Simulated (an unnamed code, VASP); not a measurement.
# NiSe (Sederholmite) in two plane-wave programs, part 2 of 2

One calculation is typed for both programs; each brings its own data sets and cutoff. How far apart do they land?  The cell comes out of the VASP series on this material, whose earlier steps may have relaxed, scaled or displaced it; both programs get it as it stands.

VASP 6.6.1 and the unnamed code.

So far: Starting point; the unnamed code: relaxation of cell and atoms, PBEsol with D3(BJ).

## Step 3: VASP: relaxation of cell and atoms, PBEsol with D3(BJ)

Level of this step: PBEsol with D3(BJ), spin-polarised from an antiferromagnetic start; plane waves and PAW (Se, Ni) (VASP).

The same cell, functional, mesh and smearing now go to VASP, with its own data sets and cutoff.

Lines of VASP's logs that name or quote its potential files are left out.

Contents of INCAR:

```
SYSTEM = NiSe
PREC = Accurate
ENCUT = 450
EDIFF = 1E-06
NELM = 100
ISMEAR = 0
SIGMA = 0.05
LREAL = .FALSE.
ALGO = Normal
GGA = PS
IVDW = 12
NBANDS = 24
ISPIN = 2
MAGMOM = 0 0 1 -1
LASPH = .TRUE.
LMAXMIX = 4
LORBIT = 11
LWAVE = .FALSE.
LCHARG = .FALSE.
KPAR = 8
IBRION = 2
NSW = 50
ISIF = 3
EDIFFG = -0.006
```

Contents of POSCAR:

```
NiSe
1.0
    3.6122670623      0.0000000000      0.0000000000
   -1.8061335312      3.1283150412      0.0000000000
    0.0000000000      0.0000000000      5.0686750273
Se Ni
2 2
Direct
    0.6666666667      0.3333333333      0.7500000000
    0.3333333333      0.6666666667      0.2500000000
    0.0000000000      0.0000000000      0.5000000000
    0.0000000000      0.0000000000      0.0000000000
```

Contents of KPOINTS:

```
Automatic mesh
0
Gamma
12 12 6
0 0 0
```

Potentials, in the order of the species: Se and Ni (PBE family, release 64).

Command:

```console
mpirun -np 8 vasp_std
```

Numbers of over 12 decimals in the logs are rounded to 6 here.

The program printed:

```text
[banner, memory and clock lines left out]
running    8 mpi-ranks, on    1 nodes
 distrk:  each k-point on    1 cores,    8 groups
 distr:  one band on    1 cores,    1 groups

 POSCAR found type information on POSCAR SeNi
 POSCAR found :  2 types and       4 ions
|                                                                             |
|           W    W    AA    RRRRR   N    N  II  N    N   GGGG   !!!           |
|           W    W   A  A   R    R  NN   N  II  NN   N  G    G  !!!           |
|           W    W  A    A  R    R  N N  N  II  N N  N  G       !!!           |
|           W WW W  AAAAAA  RRRRR   N  N N  II  N  N N  G  GGG   !            |
|           WW  WW  A    A  R   R   N   NN  II  N   NN  G    G                |
|           W    W  A    A  R    R  N    N  II  N    N   GGGG   !!!           |
|                                                                             |
|     For optimal performance we recommend to set                             |
|       NCORE = 2 up to number-of-cores-per-socket                            |
|     NCORE specifies how many cores store one orbital (NPAR=cpu/NCORE).      |
|     This setting can greatly improve the performance of VASP for DFT.       |
|     The default, NCORE=1 might be grossly inefficient on modern             |
|     multi-core architectures or massively parallel machines. Do your        |
|     Unfortunately you need to use the default for GW and RPA                |
|     calculations (for HF NCORE is supported but not extensively tested      |
|     yet).                                                                   |
|                                                                             |

|                                                                             |
|               ----> ADVICE to this user running VASP <----                  |
|                                                                             |
|     You enforced a specific xc type in the INCAR file but a different       |
|     [... a line on the potential file left out ...]
|     I HOPE YOU KNOW WHAT YOU ARE DOING!                                     |
|                                                                             |

 LDA part: xc-table for (Slater+PW92), standard interpolation
 POSCAR, INCAR and KPOINTS ok, starting setup
 FFT: planning ... GRIDC
 FFT: planning ... GRID_SOFT
 FFT: planning ... GRID
 WAVECAR not read
 entering main loop
       N       E                     dE             d eps       ncg     rms          rms(c)
DAV:   1     0.193947952293E+03    0.19395E+03   -0.12779E+04  7312   0.135E+03
DAV:   2    -0.813459110847E+01   -0.20208E+03   -0.18899E+03  7632   0.294E+02
DAV:   3    -0.223498358652E+02   -0.14215E+02   -0.13643E+02  9288   0.894E+01
DAV:   4    -0.226540304537E+02   -0.30419E+00   -0.30372E+00  8064   0.131E+01
DAV:   5    -0.226616874102E+02   -0.76570E-02   -0.76558E-02 10344   0.204E+00    0.165E+01
DAV:   6    -0.246021892042E+02   -0.19405E+01   -0.23211E+01  8232   0.893E+01    0.188E+01
DAV:   7    -0.211057095995E+02    0.34965E+01   -0.85006E+00  8544   0.679E+01    0.486E+00
DAV:   8    -0.211660214968E+02   -0.60312E-01   -0.86744E-01  9688   0.830E+00    0.232E+00
DAV:   9    -0.211427643970E+02    0.23257E-01   -0.61927E-02  9808   0.416E+00    0.625E-01
DAV:  10    -0.211417549817E+02    0.10094E-02   -0.74564E-03 10424   0.952E-01    0.254E-01
DAV:  11    -0.211414758082E+02    0.27917E-03   -0.16101E-03 10624   0.366E-01    0.882E-02
DAV:  12    -0.211414643748E+02    0.11433E-04   -0.19325E-04 11264   0.257E-01    0.313E-02
DAV:  13    -0.211414722882E+02   -0.79134E-05   -0.44243E-05  8128   0.561E-02    0.225E-02
DAV:  14    -0.211414674789E+02    0.48093E-05   -0.39583E-06  9624   0.314E-02    0.859E-03
DAV:  15    -0.211414672149E+02    0.26403E-06   -0.20953E-06  5144   0.188E-02
   1 F= -.22817090E+02 E0= -.22814415E+02  d E =-.228171E+02  mag=    -0.0000
 curvature:   0.00 expect dE= 0.000E+00 dE for cont linesearch  0.000E+00
 trial: gam= 0.00000 g(F)=  0.423E-47 g(S)=  0.893E-04 ort = 0.000E+00 (trialstep = 0.100E+01)
 search vector abs. value=  0.893E-04
 bond charge predicted
       N       E                     dE             d eps       ncg     rms          rms(c)
DAV:   1    -0.211400609042E+02    0.14066E-02   -0.14786E-02  7856   0.175E+00    0.330E-01
DAV:   2    -0.211410458267E+02   -0.98492E-03   -0.14517E-02  8368   0.241E+00    0.373E-01
DAV:   3    -0.211387488167E+02    0.22970E-02   -0.53309E-03  8352   0.156E+00    0.669E-02
DAV:   4    -0.211386967635E+02    0.52053E-04   -0.32138E-04  7912   0.118E-01    0.245E-02
DAV:   5    -0.211386896132E+02    0.71503E-05   -0.12343E-05 10448   0.634E-02    0.868E-03
DAV:   6    -0.211386890073E+02    0.60588E-06   -0.43072E-06  7688   0.150E-02
   2 F= -.22817063E+02 E0= -.22814391E+02  d E =0.262057E-04  mag=     0.0000
 trial-energy change:    0.000026  1 .order    0.000013   -0.000089    0.000116
 step:   0.3497(harm=  0.4349)  dis= 0.00000  next Energy=   -22.817105 (dE=-0.151E-04)
 bond charge predicted
       N       E                     dE             d eps       ncg     rms          rms(c)
DAV:   1    -0.211411021389E+02   -0.24125E-02   -0.63173E-03  7816   0.114E+00    0.215E-01
DAV:   2    -0.211415135313E+02   -0.41139E-03   -0.61491E-03  8320   0.157E+00    0.244E-01
DAV:   3    -0.211405429286E+02    0.97060E-03   -0.22587E-03  8320   0.101E+00    0.444E-02
DAV:   4    -0.211405189601E+02    0.23968E-04   -0.13129E-04  8072   0.818E-02    0.150E-02
DAV:   5    -0.211405161711E+02    0.27891E-05   -0.43819E-06  9280   0.368E-02    0.547E-03
DAV:   6    -0.211405160751E+02    0.95954E-07   -0.16141E-06  4400   0.955E-03
   3 F= -.22817099E+02 E0= -.22814426E+02  d E =-.986927E-05  mag=    -0.0000
 curvature:  -0.21 expect dE=-0.420E-06 dE for cont linesearch -0.292E-06
 trial: gam= 0.00000 g(F)=  0.804E-47 g(S)=  0.198E-05 ort =-0.111E-04 (trialstep = 0.870E+00)
 search vector abs. value=  0.198E-05
 reached required accuracy - stopping structural energy minimisation
```

OUTCAR, selected parts (step 3):

```text
ion  position               nearest neighbor table
   1  0.667  0.333  0.750-   3 2.44   4 2.44   3 2.44   4 2.44   3 2.44   4 2.44
   2  0.333  0.667  0.250-   3 2.44   4 2.44   3 2.44   4 2.44   3 2.44   4 2.44
   3  0.000  0.000  0.500-   1 2.44   2 2.44   1 2.44   2 2.44   1 2.44   2 2.44   4 2.53   4 2.53

  LATTYP: Found a hexagonal cell.
 ALAT       =     3.6122670623
 C/A-ratio  =     1.4031839119

 Subroutine GETGRP returns: Found 24 space group operations
 (whereof 12 operations were pure point group operations)

The static configuration has the point symmetry D_3d.
 The point group associated with its full space group is D_6h.

 Found     76 irreducible k-points:

   k-points           NKPTS =     76   k-points in BZ     NKDIM =     76   number of bands    NBANDS=     24

   dimension x,y,z NGX =    28 NGY =   28 NGZ =   36
   dimension x,y,z NGXF=    56 NGYF=   56 NGZF=   72

   ENCUT  =  450.0 eV  33.07 Ry    5.75 a.u.   6.25  6.25  8.77*2*pi/ulx,y,z

   NELECT =      32.0000    total number of electrons

 k-points in reciprocal lattice and weights: Automatic mesh
   0.00000000  0.00000000  0.00000000       0.001
   0.08333333  0.00000000  0.00000000       0.007
   0.16666667  0.00000000  0.00000000       0.007
   0.25000000 -0.00000000  0.00000000       0.007
   0.33333333  0.00000000  0.00000000       0.007
   0.41666667  0.00000000  0.00000000       0.007
   0.50000000 -0.00000000  0.00000000       0.003
   0.08333333  0.08333333  0.00000000       0.007
   0.16666667  0.08333333  0.00000000       0.014
[...]
0.33333333  0.25000000  0.50000000       0.014
   0.33333333  0.33333333  0.50000000       0.002

 Edisp (eV)   -1.67837

 average (electrostatic) potential at core
       1 -51.0048       2 -51.0048       3 -83.0105       4 -83.0105

 E-fermi :   8.2652

 spin component 1
 k-point     1 :       0.0000    0.0000    0.0000
  band No.  band energies     occupation
    ...
     11       6.8071      1.00000
     12       6.8071      1.00000
     13       6.9155      1.00000
     14       6.9155      1.00000
     15       8.1841      0.98907
     16       8.5786      0.00000
     17       9.8957      0.00000
     18       9.8957      0.00000
     19      10.8952      0.00000
     20      12.1808      0.00000
    ...

 k-point     2 :       0.0833    0.0000    0.0000
  band No.  band energies     occupation
    ...
     11       6.5896      1.00000
     12       6.8543      1.00000
     13       6.8963      1.00000
     14       6.9145      1.00000
     15       8.1568      0.99891
     16       8.7299      0.00000
     17       9.3816      0.00000
     18       9.8657      0.00000
     19      11.6030      0.00000
     20      12.7191      0.00000
    ...

 k-point     3 :       0.1667    0.0000    0.0000
  band No.  band energies     occupation
    ...
     11       6.3896      1.00000
     12       6.8582      1.00000
     13       6.8604      1.00000
     14       6.9121      1.00000
     15       8.0616      1.00000
     16       8.6921      0.00000
     17       9.0151      0.00000
     18       9.8628      0.00000
     19      12.3643      0.00000
     20      13.7249      0.00000
    ...

 k-point     4 :       0.2500   -0.0000    0.0000
  band No.  band energies     occupation
    ...
     12       6.7232      1.00000
     13       6.8235      1.00000
     14       6.9107      1.00000
     15       7.8507      1.00000
     16       8.0699      1.00000
     17       9.1768      0.00000
     18       9.9655      0.00000
     19      12.4443      0.00000
     20      14.0262      0.00000
     21      14.3748      0.00000
    ...

 k-point     5 :       0.3333    0.0000    0.0000
  band No.  band energies     occupation
    ...
     12       6.5236      1.00000
     13       6.7880      1.00000
     14       6.9126      1.00000
     15       7.4748      1.00000
     16       7.6075      1.00000
     17       9.1464      0.00000
     18      10.1197      0.00000
     19      12.3290      0.00000
     20      13.5295      0.00000
     21      13.8836      0.00000
    ...

 k-point     6 :       0.4167    0.0000    0.0000
  band No.  band energies     occupation
    ...
     12       6.3903      1.00000
     13       6.7464      1.00000
     14       6.9177      1.00000
     15       7.0515      1.00000
     16       7.3699      1.00000
     17       9.0649      0.00000
     18      10.2430      0.00000
     19      12.3238      0.00000
     20      12.9690      0.00000
     21      13.7729      0.00000
    ...

 Edisp (eV)   -1.67658

  Total       0.00901     0.00901     0.00123    -0.00000     0.00000     0.00000
  in kB       0.25229     0.25229     0.03455    -0.00000     0.00000     0.00000
  external pressure =        0.18 kB  Pullay stress =        0.00 kB

  energy-cutoff  :      450.00
  volume of cell :       57.24
      direct lattice vectors                 reciprocal lattice vectors
     3.611547733  0.000000000  0.000000000     0.276889598  0.159862284 -0.000000000
    -1.805773867  3.127692084  0.000000000    -0.000000000  0.319724568 -0.000000000
     0.000000000  0.000000000  5.067514735     0.000000000 -0.000000000  0.197335391

 POSITION                                       TOTAL-FORCE (eV/Angst)
 -----------------------------------------------------------------------------------
      1.80577      1.04256      3.80064         0.000000     -0.000000      0.000000
     -0.00000      2.08513      1.26688        -0.000000      0.000000      0.000000
     -1.80577      3.12769      2.53376         0.000000      0.000000      0.000000
      0.00000      0.00000      5.06751         0.000000      0.000000      0.000000
 -----------------------------------------------------------------------------------
    total drift:                                0.000000     -0.000000      0.000000

  FREE ENERGIE OF THE ION-ELECTRON SYSTEM (eV)
  ---------------------------------------------------
  free  energy   TOTEN  =       -22.8170994267 eV

  energy  without entropy=      -22.8117523098  energy(sigma->0) =      -22.81442587

 reached required accuracy - stopping structural energy minimisation

 total charge
# of ion       s       p       d       tot
------------------------------------------
    1        1.479   2.260   0.099   3.837
    2        1.479   2.260   0.099   3.837
    3        0.423   0.494   8.482   9.400
    4        0.423   0.494   8.482   9.400
--------------------------------------------------
tot          3.804   5.508  17.163  26.474

 magnetization (x)
# of ion       s       p       d       tot
------------------------------------------
    1        0.000   0.000   0.000   0.000
    2        0.000   0.000   0.000   0.000
    3        0.000   0.000   0.000   0.000
    4       -0.000  -0.000  -0.000  -0.000
--------------------------------------------------
tot          0.000   0.000   0.000   0.000

[... 1 further part left out ...]
```

The run keeps the 24 symmetry operations of its start, so it cannot find a distortion of lower symmetry.

## Step 4: Side by side

Known differences besides the PAW data sets themselves: both relaxations stop at a tolerance, which leaves soft axes loose, and VASP keeps its plane-wave basis; the data sets hold 68 valence electrons in the unnamed code (default PAW (the set named soft_2) files) and 32 in VASP; the cutoff is 420 eV in the unnamed code and 450 eV in VASP; the unnamed code makes its cores anew for this functional, VASP keeps those of its PBE data sets; the unnamed code adds a Pulay correction to the stress that steers its cell, VASP none. Total energies have different zeros and are not compared.

Both answers:

```
                                         quantity  unnamed  VASP  difference
                                      volume (Å³)   57.15  57.24     -0.16 %
edge a after relaxation, in the typed setting (Å)   3.610  3.611     -0.04 %
edge c after relaxation, in the typed setting (Å)   5.064  5.067     -0.07 %
```

The walks stopped with 0.00 GPa left in the unnamed code and 0.02 GPa in VASP; each walk ends within a tolerance, so the volume difference is uncertain by about these residues over the bulk modulus, most in soft cells.

## Step 5: Results

```
difference in volume (relaxation of cell and atoms, PBEsol with D3(BJ)) : -0.16 %
```

The difference in volume is -0.16 % (relaxation of cell and atoms, PBEsol with D3(BJ)), within the 1.2 % picked in this series as the mark of a large difference, as far as the stopping tolerances let one tell. 1 further run on this material is not shown. Differences of this kind measure data sets and numerical settings, not the functional's error against experiment.

[Lines on the potential files, build, host, timing and source positions are cut from VASP's logs without a mark.]

[Logs are printed without paths, hosts, clocks, repeated set-up lines and the standing remarks that a program may print on its own settings, such as how far it seeks lower states.]

[Hosts, paths, dates, database ids (printed as entryN), source tags and the programs' standing remarks are cut or masked in the printed files.]
